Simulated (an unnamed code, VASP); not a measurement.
## KI: VASP beside the unnamed code

One calculation is typed for both programs; each brings its own data sets and cutoff. How far apart do they land? The cell comes out of the VASP series on this material, whose earlier steps may have relaxed, scaled or displaced it; both programs get it as it stands.

Method: plane waves, with VASP 6.6.1 beside it; zone-centre phonons at LDA, in the unnamed code.

### Step 1. Set-up

The structure is cubic, space group Pm-3m (No. 221). Conventional cell: a = 4.291 Å, b = 4.291 Å, c = 4.291 Å, α = 90.00°, β = 90.00°, γ = 90.00°. Nearest to K lie 8 I at 3.72 Å. Nearest to I lie 8 K at 3.72 Å. Farther neighbours and most contacts between anions are not listed.

Coordinates:

```cif
data_structure
_symmetry_space_group_name_H-M 'P 1'
_symmetry_Int_Tables_number 1
_cell_length_a 4.2912
_cell_length_b 4.2912
_cell_length_c 4.2912
_cell_angle_alpha 90.000
_cell_angle_beta 90.000
_cell_angle_gamma 90.000
_cell_volume 79.02
loop_
_atom_site_label
_atom_site_type_symbol
_atom_site_fract_x
_atom_site_fract_y
_atom_site_fract_z
_atom_site_occupancy
K1 K 0.00000 0.00000 0.00000 1
I2 I 0.50000 0.50000 0.50000 1
```

### Step 2. The unnamed code: zone-centre phonons, LDA

The unnamed code runs on its default PAW (the set named soft_2) files.

Second derivatives magnify differences that forces hide, and they need a tight electronic threshold.

input.yaml

```yaml
crystal:
  lattice:
    - [4.291197, 0.0, 0.0]
    - [0.0, 4.291197, 0.0]
    - [0.0, 0.0, 4.291197]
  atoms:
    - { symbol: K, position: [0.0, 0.0, 0.0] }
    - { symbol: I, position: [0.5, 0.5, 0.5] }
hamiltonian:
  xc: lda
  pseudopotentials: { kind: paw }
kpoints:
  mp_grid: { grid: [10, 10, 10] }
scf:
  occupations: { method: fixed }
phonons:
  method: dfpt
  qpoints: [[0, 0, 0]]
  dielectric: true
  rigid_motions: translations
```

On the command line:

```bash
$ dft run input.yaml --threads 4 --pin off --max-ram 9216MiB --backend cpu --events-out ev --progress --plain --runs-dir out
```

Numbers of over 12 decimals in the logs are rounded to 6 here.

What it wrote:

```text
Engine: dft, aarch64-unknown-linux-gnu
Pseudopotentials: kind: paw
Pseudopotential: K, paw, valence charge 9, recommended cutoff 420 eV (normal), K.paw
Pseudopotential: I, paw, valence charge 17, recommended cutoff 420 eV (normal), I.paw
Functional definition: SPW92
  exchange = slater_x
  correlation = pw_c
Crystal: 2 atoms, lattice volume = 79.020 Å³
Basis set: ecut = 420 eV, 1551 PW (Γ), exchange–correlation on 60×60×60 points (8 copies of the dense FFT grid, shifted against one another)
Bands: 17, of which v1, the nominal top of the filled ones, is band 13 counted from 1 (12 counted from 0)
Symmetry: 48 space group operations
k-points: 126 of 1000 (irreducible under 8 space group operations, time reversal used)
Non-local potential: K, projectors of the file, l = 0: 3, l = 1: 2, l = 2: 2
Non-local potential: I, projectors of the file, l = 0: 2, l = 1: 2, l = 2: 2, l = 3: 2
PAW form: soft (Blöchl's): semilocal exchange-correlation on the pseudo side does not see the compensation charge
PAW frozen core: K, regenerated for the run's functional, and the local potential with it (the file was generated under x = pbe(κ = 0.804, μ = 0.219515), c = pbe(β = 0.066725))
PAW frozen core: I, regenerated for the run's functional, and the local potential with it (the file was generated under x = pbe(κ = 0.804, μ = 0.219515), c = pbe(β = 0.066725))
PAW one-centre angular grid: K, 110 points (default); XC on 64 Gauss nodes
PAW one-centre angular grid: I, 590 points (default); XC on 64 Gauss nodes
Initial density: superposition of atomic densities (neutral atoms: chi_scale 0, normalization atom), corrected by the library's trained network
Initial wavefunctions: pseudopotential atomic-orbital guess
Functional: x = slater, c = lda
SCF iter   1: F=—  HF=-8854.980040 eV  |F-HF|=—  |Δ(HF+E_count)|=         —  Δρ=4.61e-3  dr2=8.98e-3  ethr=1.77e-3  ⟨swp⟩=5.5  Hψ=10007  notcnv=0  defer=226
preconditioner: auto → Resta (q_TF=auto, 2.267 Å⁻¹)  ε∞=2.4  [insulator: Δε(μ)=2.958 eV  Ē_g=13.442 eV  n_scr=18 (ndim 8)  ℏωp=15.6 eV  f_vac=0.059  ε∞_Penn≈2.4]
SCF iter   2: F=—  HF=-8854.977487 eV  |F-HF|=—  |Δ(HF+E_count)|=   2.55e-3  Δρ=2.49e-3  dr2=2.78e-3  ethr=3.45e-5  ⟨swp⟩=2.0  Hψ=4261  notcnv=0  defer=240
SCF iter   3: F=—  HF=-8854.977166 eV  |F-HF|=—  |Δ(HF+E_count)|=   3.20e-4  Δρ=3.40e-4  dr2=1.03e-4  ethr=1.07e-5  ⟨swp⟩=3.0  Hψ=3935  notcnv=0  defer=240
SCF iter   4: F=—  HF=-8854.977113 eV  |F-HF|=—  |Δ(HF+E_count)|=   5.34e-5  Δρ=7.55e-5  dr2=6.75e-6  ethr=3.95e-7  ⟨swp⟩=2.0  Hψ=3785  notcnv=0  defer=240
SCF iter   5: F=—  HF=-8854.977116 eV  |F-HF|=—  |Δ(HF+E_count)|=   3.13e-6  Δρ=2.59e-5  dr2=8.57e-7  ethr=2.60e-8  ⟨swp⟩=1.1  Hψ=2199  notcnv=0  defer=216
SCF iter   6: F=—  HF=-8854.977115 eV  |F-HF|=—  |Δ(HF+E_count)|=   1.07e-6  Δρ=4.09e-6  dr2=1.93e-8  ethr=3.29e-9  ⟨swp⟩=2.2  Hψ=2670  notcnv=0  defer=193
SCF iter   7: F=—  HF=-8854.977115 eV  |F-HF|=—  |Δ(HF+E_count)|=   2.76e-9  Δρ=5.29e-7  dr2=3.01e-10  ethr=7.43e-11  ⟨swp⟩=2.0  Hψ=3780  notcnv=0  defer=193
SCF iter   8: F=-8854.977115 eV  HF=-8854.977115 eV  |F-HF|=0.00e0  |Δ(HF+E_count)|=  2.09e-10  Δρ=7.33e-8  dr2=3.56e-12  ethr=1.00e-12  ⟨swp⟩=10.1  Hψ=14730  notcnv=0
SCF 1 converged in 8 iterations: F = -8854.977115 eV  dr2 = 3.56e-12
  greatest PAW one-centre occupation: 1.000 electrons in one spin orbital (limit 2), on the I atom at site 1 (counted from 0), in its partial waves of l = 2
DFPT response loops at Γ: preconditioner auto → none (the input reference at scf.mixing.eps_inf says where Resta's filter doesn't serve); β = 0.50; Broyden in place of MSR1
── the response to a field inside a basis, on 10×10×10 k-points: an SCF that follows is theirs, and a resumed run solves both again ──
Bands: 14, of which v1, the nominal top of the filled ones, is band 13 counted from 1 (12 counted from 0)
k-points: 35 of 1000
Initial density: handed on by an earlier stage of this run
Initial wavefunctions: pseudopotential atomic-orbital guess (no wavefunctions were taken with the density)
Eigensolver: Dense (35 Hₖ)
SCF iter   1: F=—  HF=-8854.976067 eV  |F-HF|=—  |Δ(HF+E_count)|=         —  Δρ=6.54e-5  dr2=6.03e-7  ethr=1.00e-1
preconditioner: auto → Resta (q_TF=auto, 2.267 Å⁻¹)  ε∞=2.6  [insulator: Δε(μ)=3.273 eV  Ē_g=12.240 eV  n_scr=18 (ndim 8)  ℏωp=15.6 eV  f_vac=0.037  ε∞_Penn≈2.6]
SCF iter   2: F=—  HF=-8854.976067 eV  |F-HF|=—  |Δ(HF+E_count)|=   1.45e-7  Δρ=3.22e-5  dr2=1.60e-7  ethr=2.32e-9
SCF iter   3: F=-8854.976067 eV  HF=-8854.976067 eV  |F-HF|=1.06e-9  |Δ(HF+E_count)|=   3.13e-8  Δρ=4.65e-6  dr2=5.77e-9  ethr=6.16e-10
SCF 1 converged in 3 iterations: F = -8854.976067 eV  dr2 = 5.77e-9
DFPT response loops at Γ: mixed as the last ones told, above
SCF converged after 8 iterations
Free energy (F): -8854.977115 eV
Harris-Foulkes:  -8854.977115 eV  (|F-HF|=0.00e0)
Internal energy: -8854.977115 eV  (E = F + TS)
E sigma→0 (E₀):  -8854.977115 eV
Fermi energy:    3.602244 eV
--- Per-component energies (eV) ---
  E_band       = -501.835250
  E_kinetic    = 443.026926
  E_local      = -2653.606970  (includes V_loc(G=0)·N_el)
  E_nonlocal   = -69.999163
  E_hartree    = 1260.998912
  E_xc         = -260.224603
  E_vxc        = -292.143402  (∫ρ·V_xc dr)
  E_paw        = -5403.121236  (= ΣΔE_a)
  E_vpaw       = -451.110561  (= ΣTr[D̂ρ^β])
  E_aug_tail   = 0.000057  (compensation charges beyond the density's cutoff)
  E_ewald      = -2173.089753
  E_core_change = 1.038715  (= ΣΔE_core)
  E_smearing   = -0.000000  (= −TS)
  E_closure    = -0.000000  (closes the sum)
  Σ components = -8854.977115   (vs F -8854.977115, Δ=0.00e0)
--- Band table (eV; the first three rows and the last of 126) ---
  k-point 0: bands = [... 9 lower, -7.6675, 3.2333, 3.2333, 3.2333, 6.5894, 8.1670, 8.1670, 11.8447]
  k-point 1: bands = [... 9 lower, -7.6359, 2.9460, 3.2402, 3.2402, 6.8493, 8.2384, 8.4154, 11.8042]
  k-point 2: bands = [... 9 lower, -7.5549, 2.3512, 3.2581, 3.2581, 7.3800, 8.4502, 9.0880, 11.7300]
  k-point 125: bands = [... 9 lower, -7.1526, 1.9108, 1.9108, 1.9108, 9.0238, 9.0238, 9.0238, 12.2419]
--- Phonons (Γ-DFPT): 2 representative perturbations + reference, on 126 of 1000 k-points (Σ response iterations 6) ---
  k mesh reduced under 8 symmetry operations, with k and −k counted as one. Each operation leaves every solved perturbation unchanged. A smaller set is not considered because the run solves the response to a homogeneous field
  ASR residual: 6.037e-5 → 0.000e0 eV/Å²; symmetrization residual: 6.100e-6 eV/Å²
  ASR residual per site (eV/Å²): 1.20e-5 6.04e-5
  Γ frequencies (cm⁻¹): 0.00 0.00 0.00 54.64 54.64 54.64
  ε∞ (high-frequency dielectric tensor):
        3.348990    -0.000000     0.000000
       -0.000000     3.348990     0.000000
        0.000000     0.000000     3.348990
  ε⁰ (static dielectric tensor: ions relaxed, cell fixed):
       14.394737     0.000000     0.000000
        0.000000    14.394737     0.000000
        0.000000     0.000000    14.394737
  ε⁰ − ε∞ (ionic part):
       11.045747     0.000000     0.000000
        0.000000    11.045747     0.000000
        0.000000     0.000000    11.045747
  softest optical mode at Γ: 54.64 cm⁻¹; the repairs (sum rule, projections) moved no ω² at Γ by more than (0.62 cm⁻¹)²
  Born effective charges Z* (e; rows j = field, columns β = displacement):
    site 0:
         1.25804    0.00000    0.00000
         0.00000    1.25804    0.00000
         0.00000    0.00000    1.25804
    site 1:
        -1.25804   -0.00000    0.00000
        -0.00000   -1.25804    0.00000
         0.00000    0.00000   -1.25804
  Z* charge neutrality: 1.924e-5 e pre-enforcement
  solved inside a basis spanned on kpoints, on 10×10×10 k-points, its susceptibility summed on 14×14×14: ε∞ is read to err by 7.3e-3, Z* by 1.7e-2 e (field_mesh: kpoints solves on kpoints); Z* is corrected for what the basis lacks
  optical modes at Γ without the LO–TO term, one row a degenerate level:
      ω (cm⁻¹)  modes    IR ((D/Å)²/amu)
         54.64      3             3.6648
  optical modes at Γ + LO–TO along q̂ = [1.0000, 0.0000, 0.0000]:
      ω (cm⁻¹)  modes    IR ((D/Å)²/amu)
         54.64      2             2.4432
        113.27      1             1.2216
  optical modes at Γ + LO–TO along q̂ = [0.0000, 1.0000, 0.0000]:
      ω (cm⁻¹)  modes    IR ((D/Å)²/amu)
         54.64      2             2.4432
        113.27      1             1.2216
  optical modes at Γ + LO–TO along q̂ = [0.0000, 0.0000, 1.0000]:
      ω (cm⁻¹)  modes    IR ((D/Å)²/amu)
         54.64      2             2.4432
        113.27      1             1.2216
--- Phonons (arbitrary-q DFPT): 1 explicit q-point ---
  q = [0, 0, 0] (of the zone-centre solve; hermiticity 3.72e-5, symmetrization 9.18e-12): 0.00 0.00 0.00 54.64 54.64 54.64
  sum rule: each row above includes the acoustic sum rule's correction from the zone centre's row sums; it moved no ω² by more than (0.36 cm⁻¹)²
```

Elapsed: 27 s, on 4 threads of Arm Neoverse V1, shared host; peak memory 0.87 GiB; 1.7 min of CPU time.

(Continued in part 2 of 2.)

[Lines on the potential files, build, host, timing and source positions are cut from VASP's logs without a mark.]

[Logs are printed without paths, hosts, clocks, repeated set-up lines and the standing remarks that a program may print on its own settings, such as how far it seeks lower states.]

[Hosts, paths, dates, database ids (printed as entryN), source tags and the programs' standing remarks are cut or masked in the printed files.]
